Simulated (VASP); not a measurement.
# HfGeTe (P4/nmm) in VASP: notebook

Runs on HfGeTe. Level: PBEsol. Tasks: relaxation of shape and atoms at fixed volume, single point.

Program: VASP 6.6.1. These are calculated values, not measurements. Logs are shortened: lines on timing, memory, paths and dates and some standing lists are left out, and cuts for length are marked.

### 1 The cell of the first run

The structure is tetragonal, space group P4/nmm (No. 129). Conventional cell: a = 3.679 Å, b = 3.679 Å, c = 8.087 Å, α = 90.00°, β = 90.00°, γ = 90.00°. Hf (site symmetry 4mm) has 4 Ge at 2.73 Å and 5 Te at 2.81 to 2.99 Å within 3.6 Å. Ge (site symmetry -4m2) has 4 Ge at 2.60 Å and 4 Hf at 2.73 Å within 3.4 Å. Te (site symmetry 4mm) has 5 Hf at 2.81 to 2.99 Å and 8 Te at 3.23 to 3.68 Å and 4 Ge at 3.59 Å within 3.7 Å.

### 2 Relaxation of shape and atoms at fixed volume, PBEsol (volume scaled by 0.88)

INCAR reads:

```
SYSTEM = HfGeTe
PREC = Accurate
ENCUT = 600
EDIFF = 1E-6
ISMEAR = 0
SIGMA = 0.1
LREAL = .False.
LASPH = .True.
NELM = 60
ALGO = Normal
ISIF = 4
LWAVE = .False.
LCHARG = .False.
GGA = PS
IBRION = 2
NSW = 50
EDIFFG = -0.01
```

KPOINTS reads:

```
regular mesh
0
Gamma
  10 10 4
  0 0 0
```

POSCAR reads:

```
HfGeTe
1.0
    3.6789800132      0.0000000000      0.0000000000
    0.0000000000      3.6789800132      0.0000000000
    0.0000000000      0.0000000000      8.0868891555
Hf Ge Te
2 2 2
Direct
    0.0000000000      0.5000000000      0.2489694644
    0.5000000000      0.0000000000      0.7510305356
    0.0000000000      0.0000000000      0.0000000000
    0.5000000000      0.5000000000      0.0000000000
    0.0000000000      0.5000000000      0.6181615697
    0.5000000000      0.0000000000      0.3818384303
```

Potentials or basis: VASP PAW PBE potentials, release 64 (Hf_pv, Ge_d, Te).

Run with:

```console
$ cat potpaw_PBE.64/Hf_pv/POTCAR potpaw_PBE.64/Ge_d/POTCAR potpaw_PBE.64/Te/POTCAR > POTCAR
$ mpirun -np 1 vasp_std > vasp.out
```

OUTCAR:

```text
SYSTEM = HfGeTe
   PREC = Accurate
   ENCUT = 600
   EDIFF = 1E-6
   ISMEAR = 0
   LREAL = .False.
   LASPH = .True.
   NELM = 60
   ISIF = 4
   GGA = PS
   IBRION = 2
   NSW = 50
   EDIFFG = -0.01

 ion  position               nearest neighbor table
   1  0.000  0.500  0.249-   3 2.73   4 2.73   3 2.73   4 2.73   6 2.81   6 2.81   6 2.81   6 2.81
                             5 2.99
   2  0.500  0.000  0.751-   3 2.73   4 2.73   4 2.73   3 2.73   5 2.81   5 2.81   5 2.81   5 2.81
                             6 2.99
   3  0.000  0.000  0.000-   4 2.60   4 2.60   4 2.60   4 2.60   2 2.73   2 2.73   1 2.73   1 2.73

   4  0.500  0.500  0.000-   3 2.60   3 2.60   3 2.60   3 2.60   2 2.73   1 2.73   1 2.73   2 2.73

   5  0.000  0.500  0.618-   2 2.81   2 2.81   2 2.81   2 2.81   1 2.99   6 3.23   6 3.23   6 3.23
                             6 3.23
   6  0.500  0.000  0.382-   1 2.81   1 2.81   1 2.81   1 2.81   2 2.99   5 3.23   5 3.23   5 3.23
                             5 3.23

  LATTYP: Found a simple tetragonal cell.
 ALAT       =     3.6789800132
 C/A-ratio  =     2.1981334844

  Lattice vectors:

 A1 = (   3.6789800132,   0.0000000000,   0.0000000000)
 A2 = (   0.0000000000,   3.6789800132,   0.0000000000)
 A3 = (   0.0000000000,   0.0000000000,   8.0868891555)

Analysis of symmetry for initial positions (statically):
=====================================================================
 Subroutine PRICEL returns:
 Original cell was already a primitive cell.

 Routine SETGRP: Setting up the symmetry group for a
 simple tetragonal supercell.

 Subroutine GETGRP returns: Found 16 space group operations
 (whereof  8 operations were pure point group operations)
 out of a pool of 16 trial point group operations.

The static configuration has the point symmetry D_2d.
 The point group associated with its full space group is D_4h.

Analysis of symmetry for dynamics (positions and initial velocities):
=====================================================================
 Subroutine PRICEL returns:
 Original cell was already a primitive cell.

 Routine SETGRP: Setting up the symmetry group for a
 simple tetragonal supercell.

 Subroutine GETGRP returns: Found 16 space group operations
 (whereof  8 operations were pure point group operations)
 out of a pool of 16 trial point group operations.

The dynamic configuration has the point symmetry D_2d.
 The point group associated with its full space group is D_4h.

 Subroutine INISYM returns: Found 16 space group operations
 (whereof  8 operations are pure point group operations),
 and found     1 'primitive' translations

----------------------------------------------------------------------------------------

                                     Primitive cell

  volume of cell :     109.4552

  direct lattice vectors                    reciprocal lattice vectors
     3.678980013  0.000000000  0.000000000     0.271814469  0.000000000  0.000000000
     0.000000000  3.678980013  0.000000000     0.000000000  0.271814469  0.000000000
     0.000000000  0.000000000  8.086889155     0.000000000  0.000000000  0.123656944

  length of vectors
     3.678980013  3.678980013  8.086889155     0.271814469  0.271814469  0.123656944

  position of ions in fractional coordinates (direct lattice)
     0.000000000  0.500000000  0.248969464
     0.500000000  0.000000000  0.751030536
     0.000000000  0.000000000  0.000000000
     0.500000000  0.500000000  0.000000000
     0.000000000  0.500000000  0.618161570
     0.500000000  0.000000000  0.381838430

  ion indices of the primitive-cell ions
   primitive index   ion index
                 1           1
                 2           2
                 3           3
                 4           4
                 5           5
                 6           6

----------------------------------------------------------------------------------------

 KPOINTS: regular mesh

Automatic generation of k-mesh.
 Grid dimensions read from file:
 generate k-points for:   10   10    4

 Generating k-lattice:

  Cartesian coordinates                     Fractional coordinates (reciprocal lattice)
     0.027181447  0.000000000  0.000000000     0.100000000  0.000000000  0.000000000
     0.000000000  0.027181447  0.000000000     0.000000000  0.100000000  0.000000000
     0.000000000  0.000000000  0.030914236     0.000000000  0.000000000  0.250000000

  Length of vectors
     0.027181447  0.027181447  0.030914236

  Shift w.r.t. Gamma in fractional coordinates (k-lattice)
     0.000000000  0.000000000  0.000000000

 Subroutine IBZKPT returns following result:
 ===========================================

 Found     63 irreducible k-points:

 Following reciprocal coordinates:
            Coordinates               Weight
  0.000000  0.000000  0.000000      1.000000
  0.100000  0.000000  0.000000      4.000000
  0.200000  0.000000  0.000000      4.000000
  0.300000  0.000000  0.000000      4.000000
  0.400000  0.000000  0.000000      4.000000
  0.500000  0.000000  0.000000      2.000000
[... 16 lines left out ...]
  0.100000  0.000000  0.250000      8.000000
  0.200000  0.000000  0.250000      8.000000
 [... further k-points ...]
   k-points           NKPTS =     63   k-points in BZ     NKDIM =     63   number of bands    NBANDS=     36
   number of dos      NEDOS =    301   number of ions     NIONS =      6
   total plane-waves  NPLWV =  63000
   dimension x,y,z NGX =    30 NGY =   30 NGZ =   70
   dimension x,y,z NGXF=    60 NGYF=   60 NGZF=  140
   ions per type =               2   2   2
   NGX,Y,Z   is equivalent  to a cutoff of  13.56, 13.56, 14.39 a.u.
   NGXF,Y,Z  is equivalent  to a cutoff of  27.11, 27.11, 28.78 a.u.
 SYSTEM =  HfGeTe
   PREC   = accura    normal or accurate (medium, high low for compatibility)
   ISTART =      0    job   : 0-new  1-cont  2-samecut
   ICHARG =      2    charge: 1-file 2-atom 10-const
   ISPIN  =      1    spin polarized calculation?
   LNONCOLLINEAR =      F non collinear calculations
   LSORBIT =      F    spin-orbit coupling
   LASPH  =      T    aspherical Exc in radial PAW
   ENCUT  =  600.0 eV  44.10 Ry    6.64 a.u.   7.35  7.35 16.15*2*pi/ulx,y,z
   NELM   =     60;   NELMIN=  2; NELMDL= -5     # of ELM steps
   EDIFF  = 0.1E-05   stopping-criterion for ELM
   LREAL  =      F    real-space projection
   EDIFFG = -.1E-01   stopping-criterion for IOM
   NSW    =     50    number of steps for IOM
   IBRION =      2    ionic relax: 0-MD 1-quasi-New 2-CG
   NFREE  =      1    steps in history (QN), initial steepest desc. (CG)
   ISIF   =      4    stress and relaxation
   ISYM   =      2    0-nonsym 1-usesym 2-fastsym
   POTIM  = 0.5000    time-step for ionic-motion
   TEBEG  =    0.0;   TEEND  =   0.0 temperature during run
   PSTRESS=    0.0 pullay stress
   NELECT =      60.0000    total number of electrons
   NUPDOWN=      -1.0000    fix difference up-down
   EMIN   =  10.00;   EMAX   =-10.00  energy-range for DOS
   EFERMI =   0.00;   METHOD = LEGACY
   ISMEAR =     0;   SIGMA  =   0.10  broadening in eV -4-tet -1-fermi 0-gaus
   EFERMI_NEDOS =   21; number of points for ismear=-14 and -15
   IALGO  =     38    algorithm
   IMIX   =      4    mixing-type and parameters
     AMIX     =   0.40;   BMIX     =  1.00
     AMIX_MAG =   1.60;   BMIX_MAG =  1.00
  volume/ion in A,a.u.               =      18.24       123.11
  Fermi-wavevector in a.u.,A,eV,Ry     =   1.339820  2.531893 24.424059  1.795118
  Thomas-Fermi vector in A             =   2.468182
   LORBIT       =      0    0 simple, 1 ext, 2 COOP (PROOUT), +10 PAW based schemes
   GGA     = PS    functional components
   LHFCALC =     F    Hartree Fock is set to
   AEXX    =    0.0000 exact exchange contribution
   IVDW    =     0    specifies the selected vdW correction
   LEPSILON=     F    determine dielectric tensor
   LRPA    =     F    only Hartree local field effects (RPA)
 conjugate gradient relaxation of ions
 non-spin polarized calculation
 Gauss-broadening in eV      SIGMA  =   0.10
  energy-cutoff  :      600.00
  volume of cell :      109.46
 maximum number of plane-waves:      3688
 NGX is ok and might be reduce to    30
   NGX = 15   NGY = 15   NGZ = 33

--------------------------------------- Ionic step        1  -------------------------------------------

 number of electron      60.0000024 magnetization

 Free energy of the ion-electron system (eV)
  ---------------------------------------------------
  ext. energy  EPLUGINS =         0.00000000
  ---------------------------------------------------
  free energy    TOTEN  =       -41.68289231 eV

  energy without entropy =      -41.67755859  energy(sigma->0) =      -41.68022545

------------------------ aborting loop because EDIFF is reached ----------------------------------------

  FORCE on cell =-STRESS in cart. coord.  units (eV):
  Direction    XX          YY          ZZ          XY          YZ          ZX
  --------------------------------------------------------------------------------------
  -------------------------------------------------------------------------------------
  Total       11.9785529     11.9785529     11.9772532      0.0000000      0.0000000      0.0000000
  in kB      175.3390257    175.3390257    175.3200021      0.0000000      0.0000000      0.0000000
  external PRESSURE =     175.3326845 kB  Pullay stress =       0.0000000 kB
[... 105 lines left out ...]
  energy  without entropy=      -41.6780986253  energy(sigma->0) =      -41.68072512

--------------------------------------- Ionic step        4  -------------------------------------------

 number of electron      60.0000023 magnetization

 Free energy of the ion-electron system (eV)
  ---------------------------------------------------
  ext. energy  EPLUGINS =         0.00000000
  ---------------------------------------------------
  free energy    TOTEN  =       -41.68335829 eV

  energy without entropy =      -41.67812517  energy(sigma->0) =      -41.68074173

 E-fermi :   9.6455     XC(G=0): -12.0300

 val. band max:        9.6112205311   @ k =   0.2000   0.2000   0.0000
 cond. band min:       9.6659605994   @ k =   0.1000   0.1000   0.5000
 fundamental gap:      0.0547400683
 Fermi energy:         9.6454803893

 k-point     1 :       0.0000    0.0000    0.0000
  band No.  band energies     occupation
      1     -21.3560      2.00000
      2     -21.3441      2.00000
      3     -21.3441      2.00000
      4     -21.3431      2.00000
      5     -21.3431      2.00000
      6     -21.3242      2.00000
[... 925 lines left out ...]
     35      11.5478      0.00000
     36      12.6821      0.00000

 [... further k-points ...]
[... 5 lines left out ...]
  --------------------------------------------------------------------------------------
  -------------------------------------------------------------------------------------
  Total       11.9242295     11.9242295     11.9466830      0.0000000      0.0000000      0.0000000
  in kB      174.5438537    174.5438537    174.8725234      0.0000000      0.0000000      0.0000000
  external PRESSURE =     174.6534102 kB  Pullay stress =       0.0000000 kB
[... 21 lines left out ...]
  FREE ENERGIE OF THE ION-ELECTRON SYSTEM (eV)
  ---------------------------------------------------
  free  energy   TOTEN  =       -41.6833582878 eV

  energy  without entropy=      -41.6781251747  energy(sigma->0) =      -41.68074173

 reached required accuracy - stopping structural energy minimisation
```

Wall time 10 min (1 thread of Oxide Virtual Turin-like, shared host); peak memory 0.41 GiB.

What came out:

* Free energy: -41.6834 eV
* Energy gained by relaxing: 0.1 meV/atom
* Ionic steps: 4
* Pressure after relaxing: 17.5 GPa
* Band gap on the k mesh: zero (band 30 reaches 9.93 eV, above the bottom of band 31 at 9.43 eV)

Forces on the atoms (eV/Å):
```
Hf   0.000  0.000  0.003
Hf   0.000  0.000 -0.003
Ge   0.000  0.000  0.000
Ge   0.000  0.000  0.000
Te   0.000  0.000  0.002
Te   0.000  0.000 -0.002
```

The path:
| step | energy change (eV) | largest force (eV/Å) | pressure (GPa) | volume (Å³) |
| --- | --- | --- | --- | --- |
| 1 | 0.0000 | 0.0680 | 17.53 | 109.46 |
| 2 | -0.0004 | 0.0226 | 17.46 | 109.46 |
| 3 | -0.0005 | 0.0103 | 17.46 | 109.46 |
| 4 | -0.0005 | 0.0029 | 17.47 | 109.46 |

Final structure:
```cif
data_structure
_symmetry_space_group_name_H-M 'P 1'
_symmetry_Int_Tables_number 1
_cell_length_a 3.6793
_cell_length_b 3.6793
_cell_length_c 8.0853
_cell_angle_alpha 90.000
_cell_angle_beta 90.000
_cell_angle_gamma 90.000
_cell_volume 109.46
loop_
_atom_site_label
_atom_site_type_symbol
_atom_site_fract_x
_atom_site_fract_y
_atom_site_fract_z
_atom_site_occupancy
Hf1 Hf 0.00000 0.50000 0.24931 1
Hf2 Hf 0.50000 0.00000 0.75069 1
Ge1 Ge 0.00000 0.00000 0.00000 1
Ge2 Ge 0.50000 0.50000 0.00000 1
Te1 Te 0.00000 0.50000 0.61756 1
Te2 Te 0.50000 0.00000 0.38244 1
```

Caveat: the cell differs from its parent crystal (volume scaled by 0.88); the PAW data sets were made with another functional, which shifts forces and pressure a little; spin-orbit coupling is left out, which moves the levels of the heavy elements.

### 3 Single point, PBEsol (volume scaled by 0.88, then relaxed in part)

INCAR reads:

```
PREC = Accurate
ENCUT = 520
EDIFF = 1E-6
ISMEAR = 0
SIGMA = 0.1
LREAL = False
LASPH = True
NELM = 100
ALGO = Normal
ISIF = 2
LWAVE = False
LCHARG = False
GGA = PS
NBANDS = 39
```

KPOINTS reads:

```
Automatic mesh
0
Gamma
  10 10 4
```

POSCAR reads:

```
HfGeTe
1.0
    3.6784456618      0.0000000000      0.0000000000
    0.0000000000      3.6784456618      0.0000000000
    0.0000000000      0.0000000000      8.0892388190
Hf Ge Te
2 2 2
Direct
    0.0000000000      0.5000000000      0.2493461182
    0.5000000000      0.0000000000      0.7506538818
    0.0000000000      0.0000000000      0.0000000000
    0.5000000000      0.5000000000      0.0000000000
    0.0000000000      0.5000000000      0.6175045152
    0.5000000000      0.0000000000      0.3824954848
```

Potentials or basis: VASP PAW PBE potentials, release 64 (Hf_pv, Ge_d, Te).

Run with:

```console
$ cat potpaw_PBE.64/Hf_pv/POTCAR potpaw_PBE.64/Ge_d/POTCAR potpaw_PBE.64/Te/POTCAR > POTCAR
$ mpirun -np 1 vasp_std > vasp.out
```

Wall time 4.9 min (1 thread of Oxide Virtual Turin-like, shared host); peak memory 0.35 GiB.

It converged, with:

```yaml
Free_energy: -41.6826 eV
Pressure: 17.5 GPa
Largest_force: 0.009 eV/Å
Band_gap_on_the_k_mesh: zero (band 30 reaches 9.93 eV, above the bottom of band 31 at 9.42 eV)
```

Forces in eV/Å, atoms in the order of the input:
```
Hf   0.000  0.000 -0.009
Hf   0.000  0.000  0.009
Ge   0.000  0.000  0.000
Ge   0.000  0.000  0.000
Te   0.000  0.000  0.005
Te   0.000  0.000 -0.005
```

Stress tensor (GPa, compression positive):
```
17.50  0.00  0.00
 0.00 17.50  0.00
 0.00  0.00 17.40
```

Levels at points of the mesh, in eV from the Fermi level:
```tsv
k point	band 28	band 29	band 30	band 31	band 32	band 33
(0.00, 0.00, 0.00)	-0.98	-0.98	-0.70	-0.18	0.20	1.45
(0.50, 0.00, 0.00)	-2.11	-0.94	-0.94	0.74	0.74	1.95
(0.50, 0.50, 0.00)	-3.82	-2.50	-2.50	2.72	2.72	3.33
(0.00, 0.00, 0.50)	-2.29	-0.81	-0.81	0.21	0.49	1.52
(0.50, 0.00, 0.50)	-1.62	-0.50	-0.50	1.16	1.16	1.70
(0.50, 0.50, 0.50)	-3.51	-2.52	-2.52	1.31	1.31	2.83
```

Caveat: the cell differs from its parent crystal (volume scaled by 0.88, then relaxed in part); the PAW data sets were made with another functional, which shifts forces and pressure a little; spin-orbit coupling is left out, which moves the levels of the heavy elements.

[end of part 1 of 2]
